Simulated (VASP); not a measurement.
# Co2Si with LDA: from relaxation to properties, part 2 of 8

Aim: relax Co2Si, then compute properties on the relaxed cell. The start is a cell from a database of measured crystal structures.

VASP 6.6.1; LDA, spin-polarised from a ferromagnetic start; plane waves and PAW (Co, Si).

So far: The starting structure; Full relaxation (LDA).

**2. Full relaxation (LDA) (continued)**

The steps of the relaxation:

```
step  energy less that of the first step (eV)  largest force (eV/Å)  pressure (GPa)  volume (Å³)
   1                                   0.0000                0.2637          -19.90       130.69
   2                                   0.8333                0.3278           42.66       106.74
   3                                  -0.7362                0.2312           -0.88       120.14
   4                                  -0.7369                0.2309            0.17       119.80
   5                                  -0.7474                0.1291            0.18       119.75
   6                                  -0.7499                0.1318            0.09       119.71
   7                                  -0.7562                0.0671           -0.11       119.78
   8                                  -0.7578                0.0703           -0.29       119.84
   9                                  -0.7593                0.0355            0.45       119.49
  10                                  -0.7593                0.0351            0.60       119.49
  11                                  -0.7600                0.0274            0.05       119.65
  12                                  -0.7600                0.0266            0.17       119.65
  13                                  -0.7601                0.0124           -0.13       119.73
  14                                  -0.7601                0.0138           -0.17       119.73
  15                                  -0.7602                0.0126           -0.06       119.69
  16                                  -0.7602                0.0126            0.03       119.68
  17                                  -0.7602                0.0091           -0.03       119.69
```

```
conventional cell, symmetrised  before  after  change
                         a (Å)   4.918  4.762  -3.2 %
                         b (Å)   3.738  3.636  -2.7 %
                         c (Å)   7.109  6.913  -2.8 %
              volume (Å³/atom)   10.89   9.97  -8.4 %
```

The atoms that moved most (Å, as changes of fractional coordinates times the final cell):

```
atom      dx     dy      dz  length
 Si9   0.011  0.000  -0.041   0.042
Si11  -0.011  0.000  -0.041   0.042
Si12   0.011  0.000   0.041   0.042
Si10  -0.011  0.000   0.041   0.042
 Co7  -0.004  0.000   0.023   0.023
 Co6  -0.004  0.000  -0.023   0.023
 Co5   0.004  0.000   0.023   0.023
 Co8   0.004  0.000  -0.023   0.023
```

Final coordinates:

```xyz
12
Lattice="4.7615 0.0000 0.0000 0.0000 3.6361 0.0000 0.0000 0.0000 6.9132" Properties=species:S:1:pos:R:3 pbc="T T T"
Co    4.5771    2.7271    1.5141
Co    0.1844    0.9090    5.3991
Co    2.5652    0.9090    4.9707
Co    2.1964    2.7271    1.9425
Co    3.9372    2.7271    3.9079
Co    0.8244    0.9090    3.0053
Co    3.2051    0.9090    0.4513
Co    1.5564    2.7271    6.4619
Si    1.4299    2.7271    4.1832
Si    3.3316    0.9090    2.7300
Si    0.9509    0.9090    0.7266
Si    3.8107    2.7271    6.1866
```

This step gave:

```yaml
electrons: 88
bands: 72
irreducible_k_points: 48
symmetry_operations: 8
free_energy_toten: -96.1581 eV
energy_at_zero_smearing: -96.1528 eV
fermi_energy: 12.42 eV
pressure: -0.03039 GPa
metallic: yes
scf_cycles_over_all_ionic_steps: 134
```

The spin moment in the PAW sphere vanishes on all atoms.

It ends with a largest force of 0.009 eV/Å and a pressure of -0.03 GPa. The volume lies -8.4 % from that of the database's start, which holds the thermal and zero-point expansion of its experiment. LDA is known to overbind.

**3. Second relaxation**

The basis stayed that of the start cell while the cell moved. A rerun from the cell reached resets it; the error of the finite cutoff stays.

INCAR

```
SYSTEM = Co2Si
PREC = Accurate
ENCUT = 400
EDIFF = 1E-06
NELM = 100
ISMEAR = 1
SIGMA = 0.2
LREAL = .FALSE.
ALGO = Normal
GGA = CA
NBANDS = 72
ISPIN = 2
MAGMOM = 2 2 2 2 2 2 2 2 0 0 0 0
LASPH = .TRUE.
LMAXMIX = 4
LORBIT = 11
LWAVE = .FALSE.
LCHARG = .FALSE.
KPAR = 8
IBRION = 2
NSW = 60
ISIF = 3
EDIFFG = -0.01
```

POSCAR

```
Co2Si
1.0
    4.7615346644      0.0000000000      0.0000000000
    0.0000000000      3.6360933621      0.0000000000
    0.0000000000      0.0000000000      6.9132099725
Co Si
8 4
Direct
    0.9612700472      0.7500000000      0.2190204633
    0.0387299528      0.2500000000      0.7809795367
    0.5387299528      0.2500000000      0.7190204633
    0.4612700472      0.7500000000      0.2809795367
    0.8268723252      0.7500000000      0.5652783077
    0.1731276748      0.2500000000      0.4347216923
    0.6731276748      0.2500000000      0.0652783077
    0.3268723252      0.7500000000      0.9347216923
    0.3003017162      0.7500000000      0.6050975471
    0.6996982838      0.2500000000      0.3949024529
    0.1996982838      0.2500000000      0.1050975471
    0.8003017162      0.7500000000      0.8949024529
```

KPOINTS

```
Automatic mesh
0
Gamma
6 7 4
0 0 0
```

PAW data sets: Co and Si (LDA family, release 64).

Run with:

```console
$ mpirun -np 8 vasp_std
```

Log:

```text
[banner, memory and clock lines left out]
running    8 mpi-ranks, on    1 nodes
 distrk:  each k-point on    1 cores,    8 groups
 distr:  one band on    1 cores,    1 groups

 POSCAR found type information on POSCAR CoSi
 POSCAR found :  2 types and      12 ions
 [... a notice as in an earlier step ...]

 LDA part: xc-table for (Slater(with rela. corr.)+CA(PZ))
 , standard interpolation
 POSCAR, INCAR and KPOINTS ok, starting setup
 FFT: planning ... GRIDC
 FFT: planning ... GRID_SOFT
 FFT: planning ... GRID
 WAVECAR not read
 entering main loop
       N       E                     dE             d eps       ncg     rms          rms(c)
DAV:   1     0.627988236101E+03    0.62799E+03   -0.29132E+04 13824   0.128E+03
DAV:   2    -0.348738133099E+02   -0.66286E+03   -0.61202E+03 13824   0.317E+02
DAV:   3    -0.103584529868E+03   -0.68711E+02   -0.60056E+02 14760   0.122E+02
DAV:   4    -0.106242633290E+03   -0.26581E+01   -0.26300E+01 16144   0.261E+01
DAV:   5    -0.106325091289E+03   -0.82458E-01   -0.82424E-01 18248   0.374E+00    0.414E+01
DAV:   6    -0.107101941726E+03   -0.77685E+00   -0.91467E+01 16704   0.107E+02    0.302E+01
DAV:   7    -0.991119826290E+02    0.79900E+01   -0.47912E+01 16200   0.969E+01    0.252E+01
DAV:   8    -0.987799088914E+02    0.33207E+00   -0.20186E+01 17048   0.780E+01    0.201E+01
DAV:   9    -0.962113708646E+02    0.25685E+01   -0.43806E+00 17624   0.346E+01    0.486E+00
DAV:  10    -0.961515099168E+02    0.59861E-01   -0.81777E-01 16744   0.659E+00    0.244E+00
DAV:  11    -0.961321542423E+02    0.19356E-01   -0.95595E-02 17616   0.275E+00    0.113E+00
DAV:  12    -0.961307111365E+02    0.14431E-02   -0.13604E-02 16344   0.824E-01    0.372E-01
DAV:  13    -0.961309488335E+02   -0.23770E-03   -0.15383E-03 18592   0.249E-01    0.282E-01
DAV:  14    -0.961311588655E+02   -0.21003E-03   -0.32903E-04 20600   0.140E-01    0.174E-01
DAV:  15    -0.961314706452E+02   -0.31178E-03   -0.48916E-04 19168   0.197E-01    0.137E-01
DAV:  16    -0.961316156869E+02   -0.14504E-03   -0.19697E-04 18648   0.102E-01    0.934E-02
DAV:  17    -0.961317364965E+02   -0.12081E-03   -0.96759E-05 21528   0.822E-02    0.804E-02
DAV:  18    -0.961318544886E+02   -0.11799E-03   -0.15737E-04 18208   0.122E-01    0.603E-02
DAV:  19    -0.961319818186E+02   -0.12733E-03   -0.40526E-04 17560   0.194E-01    0.379E-02
DAV:  20    -0.961320503823E+02   -0.68564E-04   -0.32186E-04 19584   0.143E-01    0.273E-02
DAV:  21    -0.961320935751E+02   -0.43193E-04   -0.24558E-04 17072   0.146E-01    0.175E-02
DAV:  22    -0.961321181365E+02   -0.24561E-04   -0.25516E-04 19096   0.136E-01    0.131E-02
DAV:  23    -0.961321302411E+02   -0.12105E-04   -0.10876E-04 20272   0.727E-02    0.107E-02
DAV:  24    -0.961321338450E+02   -0.36039E-05   -0.24425E-05 16520   0.435E-02    0.567E-03
DAV:  25    -0.961321354234E+02   -0.15784E-05   -0.13450E-05 17432   0.234E-02    0.322E-03
DAV:  26    -0.961321356693E+02   -0.24587E-06   -0.63653E-06 11104   0.248E-02
   1 F= -.96132136E+02 E0= -.96126784E+02  d E =-.961321E+02  mag=    -0.0001
 curvature:   0.00 expect dE= 0.000E+00 dE for cont linesearch  0.000E+00
 trial: gam= 0.00000 g(F)=  0.303E-04 g(S)=  0.298E-03 ort = 0.000E+00 (trialstep = 0.100E+01)
 search vector abs. value=  0.328E-03
 bond charge predicted
       N       E                     dE             d eps       ncg     rms          rms(c)
DAV:   1    -0.961358235086E+02   -0.36881E-02   -0.45853E-02 15368   0.183E+00    0.538E-01
DAV:   2    -0.961358465781E+02   -0.23069E-04   -0.29413E-02 15824   0.187E+00    0.425E-01
DAV:   3    -0.961329674077E+02    0.28792E-02   -0.10171E-02 15992   0.137E+00    0.373E-01
DAV:   4    -0.961322045029E+02    0.76290E-03   -0.29088E-03 16704   0.834E-01    0.100E-01
DAV:   5    -0.961320747228E+02    0.12978E-03   -0.27878E-04 16936   0.109E-01    0.327E-02
DAV:   6    -0.961320628526E+02    0.11870E-04   -0.18932E-05 19312   0.345E-02    0.172E-02
DAV:   7    -0.961320620447E+02    0.80789E-06   -0.30690E-06 13024   0.880E-03
   2 F= -.96132062E+02 E0= -.96126679E+02  d E =0.736246E-04  mag=    -0.0002
 trial-energy change:    0.000074  1 .order   -0.000082   -0.000328    0.000163
 step:   0.6676(harm=  0.6676)  dis= 0.00027  next Energy=   -96.132245 (dE=-0.110E-03)
 reached required accuracy - stopping structural energy minimisation
```

Elapsed: 1.9 min, on 8 MPI ranks of AMD EPYC 9R45, shared host; peak memory 3.7 GiB.

From OUTCAR (step 3):

```text
  LATTYP: Found a simple orthorhombic cell.
 ALAT       =     3.6360933621
 B/A-ratio  =     1.3095193633
 C/A-ratio  =     1.9012740554

 Found     48 irreducible k-points:

   ENCUT  =  400.0 eV  29.40 Ry    5.42 a.u.   7.76  5.93 11.27*2*pi/ulx,y,z

   NELECT =      88.0000    total number of electrons

 E-fermi :  12.4495

 spin component 1
 k-point     1 :       0.0000    0.0000    0.0000
  band No.  band energies     occupation
    ...
     40      12.0437      1.00728
     41      12.0821      1.01306
     42      12.1000      1.01653
     43      12.2588      1.01957
     44      12.3959      0.71793
     45      12.5033      0.28097
     46      12.5255      0.20277
     47      12.9578     -0.00096
     48      13.4964     -0.00000
     49      14.2568     -0.00000
    ...

 k-point     2 :       0.1667    0.0000    0.0000
  band No.  band energies     occupation
    ...
     40      11.9117      1.00048
     41      11.9886      1.00265
     42      12.2111      1.03528
     43      12.2445      1.02751
     44      12.3310      0.91650
     45      12.5202      0.22045
     46      12.7461     -0.02839
     47      12.9363     -0.00155
     48      13.8897     -0.00000
     49      14.8497     -0.00000
    ...

 k-point     3 :       0.3333    0.0000    0.0000
  band No.  band energies     occupation
    ...
     40      11.9743      1.00198
     41      12.0221      1.00501
     42      12.0883      1.01421
     43      12.2907      0.98852
     44      12.4411      0.53553
     45      12.4622      0.44640
     46      12.5159      0.23529
     47      13.7532     -0.00000
     48      14.9630     -0.00000
     49      15.6374     -0.00000
    ...

 k-point     4 :       0.5000    0.0000    0.0000
  band No.  band energies     occupation
    ...
     40      11.9897      1.00271
     41      12.2095      1.03536
     42      12.2095      1.03536
     43      12.2197      1.03448
     44      12.2197      1.03448
     45      12.5088      0.26088
     46      12.5088      0.26088
     47      14.8256     -0.00000
     48      14.8256     -0.00000
     49      15.5443     -0.00000
    ...

  Total        0.0838990      0.1071580      0.0953280      0.0000000      0.0000000      0.0000000
  in kB        1.1251910      1.4371243      1.2784691      0.0000000      0.0000000      0.0000000
  external PRESSURE =       1.2802615 kB  Pullay stress =       0.0000000 kB

  energy-cutoff  :      400.00
  volume of cell :      119.47
      direct lattice vectors                 reciprocal lattice vectors
     4.758597839  0.000000000  0.000000000     0.210145937  0.000000000  0.000000000
     0.000000000  3.634013951  0.000000000    -0.000000000  0.275177810  0.000000000
     0.000000000  0.000000000  6.908365460     0.000000000  0.000000000  0.144752041

 POSITION                                       TOTAL-FORCE (eV/Angst)
 -----------------------------------------------------------------------------------
      4.57435      2.72551      1.51342        -0.001772     -0.000000      0.003671
      0.18425      0.90850      5.39494         0.001772      0.000000     -0.003671
      2.56354      0.90850      4.96761         0.001772      0.000000      0.003671
      2.19505      2.72551      1.94076        -0.001772     -0.000000     -0.003671
      3.93516      2.72551      3.90504         0.002125      0.000000     -0.000540
      0.82344      0.90850      3.00333        -0.002125     -0.000000      0.000540
      3.20274      0.90850      0.45085        -0.002125     -0.000000     -0.000540
      1.55586      2.72551      6.45751         0.002125      0.000000      0.000540
      1.42925      2.72551      4.18030         0.008712      0.000000     -0.001386
      3.32935      0.90850      2.72806        -0.008712     -0.000000      0.001386
      0.95005      0.90850      0.72612        -0.008712     -0.000000     -0.001386
      3.80855      2.72551      6.18225         0.008712      0.000000      0.001386
 -----------------------------------------------------------------------------------
    total drift:                                0.000000      0.000000      0.000000

  FREE ENERGIE OF THE ION-ELECTRON SYSTEM (eV)
  ---------------------------------------------------
  free  energy   TOTEN  =       -96.1320620447 eV

  energy  without entropy=      -96.1159137906  energy(sigma->0) =      -96.12667929

 total charge
# of ion       s       p       d       tot
------------------------------------------
    1        0.471   0.626   7.521   8.619
    2        0.471   0.626   7.521   8.619
    3        0.471   0.626   7.521   8.619
    4        0.471   0.626   7.521   8.619
    5        0.489   0.652   7.575   8.715
    6        0.489   0.652   7.575   8.715
    7        0.489   0.652   7.575   8.715
    8        0.489   0.652   7.575   8.715
    9        0.740   0.952   0.000   1.692
   10        0.740   0.952   0.000   1.692
   11        0.740   0.952   0.000   1.692
   12        0.740   0.952   0.000   1.692
--------------------------------------------------
tot          6.801   8.920  60.384  76.105

 magnetization (x)
# of ion       s       p       d       tot
------------------------------------------
    1        0.000   0.000  -0.000  -0.000
    2        0.000   0.000  -0.000  -0.000
    3        0.000   0.000  -0.000  -0.000
    4        0.000   0.000  -0.000  -0.000
    5        0.000   0.000  -0.000  -0.000
    6        0.000   0.000  -0.000  -0.000
    7        0.000   0.000  -0.000  -0.000
    8        0.000   0.000  -0.000  -0.000
    9        0.000   0.000   0.000   0.000
   10        0.000   0.000   0.000   0.000
   11        0.000   0.000   0.000   0.000
   12        0.000   0.000   0.000   0.000
--------------------------------------------------
tot          0.000   0.000  -0.000  -0.000

[... 6 parts as in an earlier step ...]

[... 10 further parts left out ...]
```

CONTCAR:

```
Co2Si
   1.00000000000000
     4.7585978393569084    0.0000000000000000    0.0000000000000000
     0.0000000000000000    3.6340139509823466    0.0000000000000000
     0.0000000000000000    0.0000000000000000    6.9083654600466993
  Co              Si
     8     4
Direct
     0.9612816497314584    0.7500000000000000    0.2190710225459072
     0.0387183502685416    0.2500000000000000    0.7809289774540927
     0.5387183502685416    0.2500000000000000    0.7190710225459073
     0.4612816497314584    0.7500000000000000    0.2809289774540927
     0.8269580258957816    0.7500000000000000    0.5652619718885683
     0.1730419741042184    0.2500000000000000    0.4347380281114317
     0.6730419741042184    0.2500000000000000    0.0652619718885683
     0.3269580258957816    0.7500000000000000    0.9347380281114317
     0.3003515369682602    0.7500000000000000    0.6051071754571468
     0.6996484630317398    0.2500000000000000    0.3948928245428532
     0.1996484630317398    0.2500000000000000    0.1051071754571468
     0.8003515369682602    0.7500000000000000    0.8948928245428532
```

Little changed from the start: no atom moved by 0.005 Å and no cell edge by 0.1 %.

Numbers from this step:

```
free energy (TOTEN)             : -96.1321 eV
energy at zero smearing         : -96.1267 eV
Fermi energy                    : 12.45 eV
pressure                        : 0.1280 GPa
SCF cycles over all ionic steps : 33
```

It ends with a largest force of 0.009 eV/Å and a pressure of 0.13 GPa.

(Part 2 of 8 ends here.)

[Lines on the potential files, build, host, timing and source positions are cut from VASP's logs without a mark.]

[Logs are printed without paths, hosts, clocks, repeated set-up lines and the standing remarks that a program may print on its own settings, such as how far it seeks lower states.]

[Hosts, paths, dates, database ids (printed as entryN), source tags and the programs' standing remarks are cut or masked in the printed files.]

[A measured line is paired with the nearest computed mode of its activity, which favours agreement.]

[In band tables of VASP the shares of atoms and orbitals are scaled to a sum of 1 inside the atoms' spheres.]
